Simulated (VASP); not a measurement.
# Sb2Se3 (Antimonselite) with PBEsol + D3(BJ): from relaxation to properties, part 4 of 7

What structure and properties does PBEsol + D3(BJ) give Sb2Se3 (Antimonselite), and how near are they to the measured ones? The start is a cell from a database of measured crystal structures.

VASP 6.6.1, plane waves and PAW; the level of theory is named at each step.

So far, gap on the k-mesh (eV): step 3 (relaxing cell and atoms (PBEsol + D3(BJ))) 0.798; step 4 (second relaxation) 0.798. The relaxed cell has a, b, c = 11.287, 3.935, 11.083 Å (conventional setting).

**6. Band structure (PBEsol + D3(BJ))**

Level of this step: PBEsol with D3(BJ); plane waves and PAW (Sb, Se) (VASP).

Levels along the symmetry lines show where the bands peak and cross; KPOINTS_OPT computes them in the converged potential.

File INCAR:

```
SYSTEM = Sb2Se3
PREC = Accurate
ENCUT = 400
EDIFF = 1E-06
NELM = 100
ISMEAR = 0
SIGMA = 0.05
LREAL = .FALSE.
ALGO = Normal
GGA = PS
IVDW = 12
NBANDS = 100
LORBIT = 11
LWAVE = .FALSE.
LCHARG = .FALSE.
KPAR = 2
NCORE = 4
```

File POSCAR:

```
Sb2Se3
1.0
   11.2865728857      0.0000000000      0.0000000000
    0.0000000000      3.9345489666      0.0000000000
    0.0000000000      0.0000000000     11.0825945471
Sb Se
8 12
Direct
    0.0108381039      0.2500000000      0.3285587884
    0.9891618961      0.7500000000      0.6714412116
    0.4891618961      0.7500000000      0.8285587884
    0.5108381039      0.2500000000      0.1714412116
    0.1580206535      0.7500000000      0.0396812602
    0.8419793465      0.2500000000      0.9603187398
    0.3419793465      0.2500000000      0.5396812602
    0.6580206535      0.7500000000      0.4603187398
    0.0575669966      0.2500000000      0.8665282758
    0.9424330034      0.7500000000      0.1334717242
    0.4424330034      0.7500000000      0.3665282758
    0.5575669966      0.2500000000      0.6334717242
    0.1299950235      0.7500000000      0.4452353566
    0.8700049765      0.2500000000      0.5547646434
    0.3700049765      0.2500000000      0.9452353566
    0.6299950235      0.7500000000      0.0547646434
    0.2201244390      0.2500000000      0.2027321866
    0.7798755610      0.7500000000      0.7972678134
    0.2798755610      0.7500000000      0.7027321866
    0.7201244390      0.2500000000      0.2972678134
```

File KPOINTS:

```
Automatic mesh
0
Gamma
2 6 2
0 0 0
```

File KPOINTS_OPT:

```
Line mode
12
Line-mode
Reciprocal
  0.00000000   0.00000000   0.00000000 GAMMA
  0.00000000   0.50000000   0.00000000 X

  0.00000000   0.50000000   0.00000000 X
  0.00000000   0.50000000   0.50000000 S

  0.00000000   0.50000000   0.50000000 S
  0.00000000   0.00000000   0.50000000 Y

  0.00000000   0.00000000   0.50000000 Y
  0.00000000   0.00000000   0.00000000 GAMMA

  0.00000000   0.00000000   0.00000000 GAMMA
  0.50000000   0.00000000   0.00000000 Z

  0.50000000   0.00000000   0.00000000 Z
  0.50000000   0.50000000   0.00000000 U

  0.50000000   0.50000000   0.00000000 U
  0.50000000   0.50000000   0.50000000 R

  0.50000000   0.50000000   0.50000000 R
  0.50000000   0.00000000   0.50000000 T

  0.50000000   0.00000000   0.50000000 T
  0.50000000   0.00000000   0.00000000 Z

  0.00000000   0.00000000   0.50000000 Y
  0.50000000   0.00000000   0.50000000 T

  0.50000000   0.50000000   0.00000000 U
  0.00000000   0.50000000   0.00000000 X

  0.00000000   0.50000000   0.50000000 S
  0.50000000   0.50000000   0.50000000 R
```

The projector-augmented-wave data sets are Sb and Se (PBE family, release 64).

Started as:

```sh
mpirun -np 8 vasp_std
```

The program printed:

```text
[... set-up lines as in an earlier step ...]
 entering main loop
       N       E                     dE             d eps       ncg     rms          rms(c)
DAV:   1     0.499589420797E+03    0.49959E+03   -0.34751E+04  3200   0.760E+02
DAV:   2    -0.372453324822E+02   -0.53683E+03   -0.49663E+03  3852   0.155E+02
DAV:   3    -0.888085732864E+02   -0.51563E+02   -0.50302E+02  3820   0.517E+01
DAV:   4    -0.895417977843E+02   -0.73322E+00   -0.73099E+00  3680   0.679E+00
DAV:   5    -0.895485229137E+02   -0.67251E-02   -0.67231E-02  3740   0.714E-01    0.126E+01
DAV:   6    -0.876250105716E+02    0.19235E+01   -0.18926E+00  3464   0.362E+00    0.820E+00
DAV:   7    -0.875831028008E+02    0.41908E-01   -0.10652E+00  3744   0.197E+00    0.244E+00
DAV:   8    -0.875623006089E+02    0.20802E-01   -0.59732E-02  3504   0.652E-01    0.100E+00
DAV:   9    -0.875621887920E+02    0.11182E-03   -0.11916E-02  3600   0.284E-01    0.203E-01
DAV:  10    -0.875622249342E+02   -0.36142E-04   -0.72458E-04  3568   0.776E-02    0.793E-02
DAV:  11    -0.875622993268E+02   -0.74393E-04   -0.13108E-04  3600   0.283E-02    0.324E-02
DAV:  12    -0.875623160539E+02   -0.16727E-04   -0.12058E-05  3664   0.945E-03    0.102E-02
DAV:  13    -0.875623205985E+02   -0.45446E-05   -0.44043E-06  3488   0.552E-03    0.634E-03
DAV:  14    -0.875623212020E+02   -0.60349E-06   -0.50252E-07  2400   0.182E-03
   1 F= -.95487681E+02 E0= -.95487681E+02  d E =-.153003E-12
 Start KPOINTS_OPT (optional k-point list driver)
k-point batch [1-16\144]
       N       E                     dE             ncg
DAV:   1     0.898992689571E+04   -0.20566E+05     3200
DAV:   2     0.525276833760E+03   -0.84647E+04     3948
DAV:   3    -0.272229329519E+03   -0.79751E+03     3784
DAV:   4    -0.283063596331E+03   -0.10834E+02     3648
DAV:   5    -0.283159864453E+03   -0.96268E-01     3784
DAV:   6    -0.283161850785E+03   -0.19863E-02     3672
DAV:   7    -0.283161909594E+03   -0.58809E-04     3816
DAV:   8    -0.283161911659E+03   -0.20642E-05     2960
DAV:   9    -0.283161911784E+03   -0.12573E-06     2280
[...]
k-point batch [129-144\144]
       N       E                     dE             ncg
DAV:   1     0.828694453847E+04   -0.37993E+05     3200
DAV:   2     0.134263433691E+03   -0.81527E+04     3984
DAV:   3    -0.590361508419E+03   -0.72462E+03     3728
DAV:   4    -0.599352971808E+03   -0.89915E+01     3584
DAV:   5    -0.599430732555E+03   -0.77761E-01     3744
DAV:   6    -0.599432298639E+03   -0.15661E-02     3584
DAV:   7    -0.599432342004E+03   -0.43366E-04     3792
DAV:   8    -0.599432343283E+03   -0.12784E-05     2704
DAV:   9    -0.599432343401E+03   -0.11840E-06     2168
```

It took 7.1 min on 8 MPI ranks of AMD EPYC 7R43, shared host; peak memory 3 GiB; 56 min of CPU time.

Parts of OUTCAR (step 6):

```text
   k-points           NKPTS =     16   k-points in BZ     NKDIM =     16   number of bands    NBANDS=    100

   NELECT =     112.0000    total number of electrons

 E-fermi :   5.8876

 k-point     1 :       0.0000    0.0000    0.0000
  band No.  band energies     occupation
    ...
     52       5.0432      2.00000
     53       5.1220      2.00000
     54       5.4685      2.00000
     55       5.6201      2.00000
     56       5.6483      2.00000
     57       6.4464      0.00000
     58       6.8770      0.00000
     59       6.9772      0.00000
     60       7.2201      0.00000
     61       7.2947      0.00000
    ...

 Edisp (eV)   -7.92536

  Total      -0.07416    -0.03553    -0.06275     0.00000     0.00000     0.00000
  in kB      -0.24142    -0.11565    -0.20427     0.00000     0.00000     0.00000
  external pressure =       -0.19 kB  Pullay stress =        0.00 kB

 POSITION                                       TOTAL-FORCE (eV/Angst)
 -----------------------------------------------------------------------------------
      0.12233      0.98364      3.64128        -0.000430      0.000000      0.006830
     11.16425      2.95091      7.44131         0.000430     -0.000000     -0.006830
      5.52096      2.95091      9.18258         0.000430     -0.000000      0.006830
      5.76561      0.98364      1.90001        -0.000430     -0.000000     -0.006830
      1.78351      2.95091      0.43977        -0.007413     -0.000000      0.002344
      9.50306      0.98364     10.64282         0.007413     -0.000000     -0.002344
      3.85977      0.98364      5.98107         0.007413      0.000000      0.002344
      7.42680      2.95091      5.10153        -0.007413      0.000000     -0.002344
      0.64973      0.98364      9.60338        -0.005691      0.000000      0.000459
     10.63684      2.95091      1.47921         0.005691     -0.000000     -0.000459
      4.99355      2.95091      4.06208         0.005691     -0.000000      0.000459
      6.29302      0.98364      7.02051        -0.005691     -0.000000     -0.000459
      1.46720      2.95091      4.93436         0.003916      0.000000     -0.002927
      9.81937      0.98364      6.14823        -0.003916     -0.000000      0.002927
      4.17609      0.98364     10.47566        -0.003916     -0.000000     -0.002927
      7.11048      2.95091      0.60693         0.003916     -0.000000      0.002927
      2.48445      0.98364      2.24680        -0.002617     -0.000000     -0.000149
      8.80212      2.95091      8.83580         0.002617     -0.000000      0.000149
      3.15884      2.95091      7.78810         0.002617      0.000000     -0.000149
      8.12774      0.98364      3.29450        -0.002617      0.000000      0.000149
 -----------------------------------------------------------------------------------
    total drift:                                0.000000     -0.000000      0.000000

  FREE ENERGIE OF THE ION-ELECTRON SYSTEM (eV)
  ---------------------------------------------------
  free  energy   TOTEN  =       -95.4876812382 eV

  energy  without entropy=      -95.4876812382  energy(sigma->0) =      -95.48768124

[... 11 parts as in an earlier step ...]

[... 5 further parts left out ...]
```

Spin-orbit coupling is off here; with elements this heavy it splits and shifts levels by tenths of an eV or more.

This step gave:

```
bands                             : 100
Fermi energy                      : 5.888 eV
pressure                          : -0.01871 GPa
least gap on mesh and path        : 0.5854 eV
least direct gap on mesh and path : 0.7042 eV
valence top at k                  : 0, 0, 0.1818
conduction bottom at k            : 0, 0.1364, 0
least direct gap at k             : 0, 0.09091, 0
```

Electronic bands along the path, in eV, zero at the valence-band top; v1 is the highest filled band, c1 the lowest empty one:

| point | v4 | v3 | v2 | v1 | c1 | c2 | c3 | c4 |
| --- | --- | --- | --- | --- | --- | --- | --- | --- |
| Γ | -0.67 | -0.32 | -0.17 | -0.15 | 0.65 | 1.08 | 1.18 | 1.43 |
| 0.55 of the way | -0.67 | -0.65 | -0.51 | -0.36 | 0.73 | 1.42 | 1.56 | 1.86 |
| X | -0.88 | -0.88 | -0.28 | -0.28 | 1.07 | 1.07 | 1.49 | 1.49 |
| 0.45 of the way | -0.90 | -0.90 | -0.64 | -0.64 | 1.09 | 1.09 | 1.33 | 1.33 |
| S | -0.88 | -0.88 | -0.72 | -0.72 | 1.04 | 1.04 | 1.38 | 1.38 |
| 0.45 of the way | -0.77 | -0.77 | -0.43 | -0.43 | 1.03 | 1.03 | 1.15 | 1.15 |
| Y | -0.48 | -0.48 | -0.34 | -0.34 | 0.83 | 0.83 | 1.48 | 1.48 |
| 0.45 of the way | -0.62 | -0.46 | -0.42 | -0.06 | 0.75 | 0.87 | 1.38 | 1.43 |
| Γ | -0.67 | -0.32 | -0.17 | -0.15 | 0.65 | 1.08 | 1.18 | 1.43 |
| 0.55 of the way | -0.38 | -0.32 | -0.25 | -0.10 | 0.85 | 0.94 | 1.07 | 1.29 |
| Z | -0.35 | -0.35 | -0.16 | -0.16 | 0.92 | 0.92 | 1.10 | 1.10 |
| 0.55 of the way | -0.79 | -0.79 | -0.44 | -0.44 | 0.65 | 0.65 | 1.73 | 1.73 |
| U | -0.52 | -0.52 | -0.52 | -0.52 | 1.56 | 1.56 | 1.56 | 1.56 |
| 0.45 of the way | -0.69 | -0.69 | -0.69 | -0.69 | 1.38 | 1.38 | 1.38 | 1.38 |
| R | -1.05 | -1.05 | -1.05 | -1.05 | 1.30 | 1.30 | 1.30 | 1.30 |
| 0.45 of the way | -0.55 | -0.55 | -0.34 | -0.34 | 1.42 | 1.42 | 1.50 | 1.50 |
| T | -0.61 | -0.61 | -0.47 | -0.47 | 0.87 | 0.87 | 1.56 | 1.56 |
| 0.45 of the way | -0.56 | -0.56 | -0.20 | -0.20 | 0.76 | 0.76 | 1.48 | 1.48 |
| Z | -0.35 | -0.35 | -0.16 | -0.16 | 0.92 | 0.92 | 1.10 | 1.10 |
| jump to Y | -0.48 | -0.48 | -0.34 | -0.34 | 0.83 | 0.83 | 1.48 | 1.48 |
| 0.45 of the way | -0.61 | -0.61 | -0.32 | -0.32 | 0.85 | 0.85 | 1.51 | 1.51 |
| T | -0.61 | -0.61 | -0.47 | -0.47 | 0.87 | 0.87 | 1.56 | 1.56 |
| jump to U | -0.52 | -0.52 | -0.52 | -0.52 | 1.56 | 1.56 | 1.56 | 1.56 |
| 0.45 of the way | -0.70 | -0.70 | -0.43 | -0.43 | 1.30 | 1.30 | 1.44 | 1.44 |
| X | -0.88 | -0.88 | -0.28 | -0.28 | 1.07 | 1.07 | 1.49 | 1.49 |
| jump to S | -0.88 | -0.88 | -0.72 | -0.72 | 1.04 | 1.04 | 1.38 | 1.38 |

Of the projections kept (Sb, Se), the largest for each band there; the rest of the weight can lie on other orbitals:

| point | v4 | v3 | v2 | v1 | c1 | c2 | c3 | c4 |
| --- | --- | --- | --- | --- | --- | --- | --- | --- |
| Γ | Se 0.66 | Se 0.86 | Se 0.72 | Se 0.74 | Se 0.56 | Se 0.52 | Sb 0.51 | Sb 0.57 |
| X | Se 0.80 | Se 0.80 | Se 0.69 | Se 0.69 | Sb 0.63 | Sb 0.63 | Sb 0.61 | Sb 0.61 |
| S | Se 0.83 | Se 0.83 | Se 0.85 | Se 0.85 | Se 0.60 | Se 0.60 | Se 0.53 | Se 0.53 |
| Y | Se 0.71 | Se 0.71 | Se 0.78 | Se 0.78 | Sb 0.53 | Sb 0.53 | Sb 0.62 | Sb 0.62 |
| Γ | Se 0.66 | Se 0.86 | Se 0.72 | Se 0.74 | Se 0.56 | Se 0.52 | Sb 0.51 | Sb 0.57 |
| Z | Se 0.71 | Se 0.71 | Se 0.79 | Se 0.79 | Sb 0.56 | Sb 0.56 | Sb 0.54 | Sb 0.54 |

The path lowers the gap by 0.21 eV against the mesh alone, so a band edge lies off the mesh.

(Part 4 of 7 ends here.)

[Lines on the potential files, build, host, timing and source positions are cut from VASP's logs without a mark.]

[Logs are printed without paths, hosts, clocks, repeated set-up lines and the standing remarks that a program may print on its own settings, such as how far it seeks lower states.]

[Hosts, paths, dates, database ids (printed as entryN), source tags and the programs' standing remarks are cut or masked in the printed files.]

[A measured line is paired with the nearest computed mode of its activity, which favours agreement.]

[In band tables of VASP the shares of atoms and orbitals are scaled to a sum of 1 inside the atoms' spheres.]
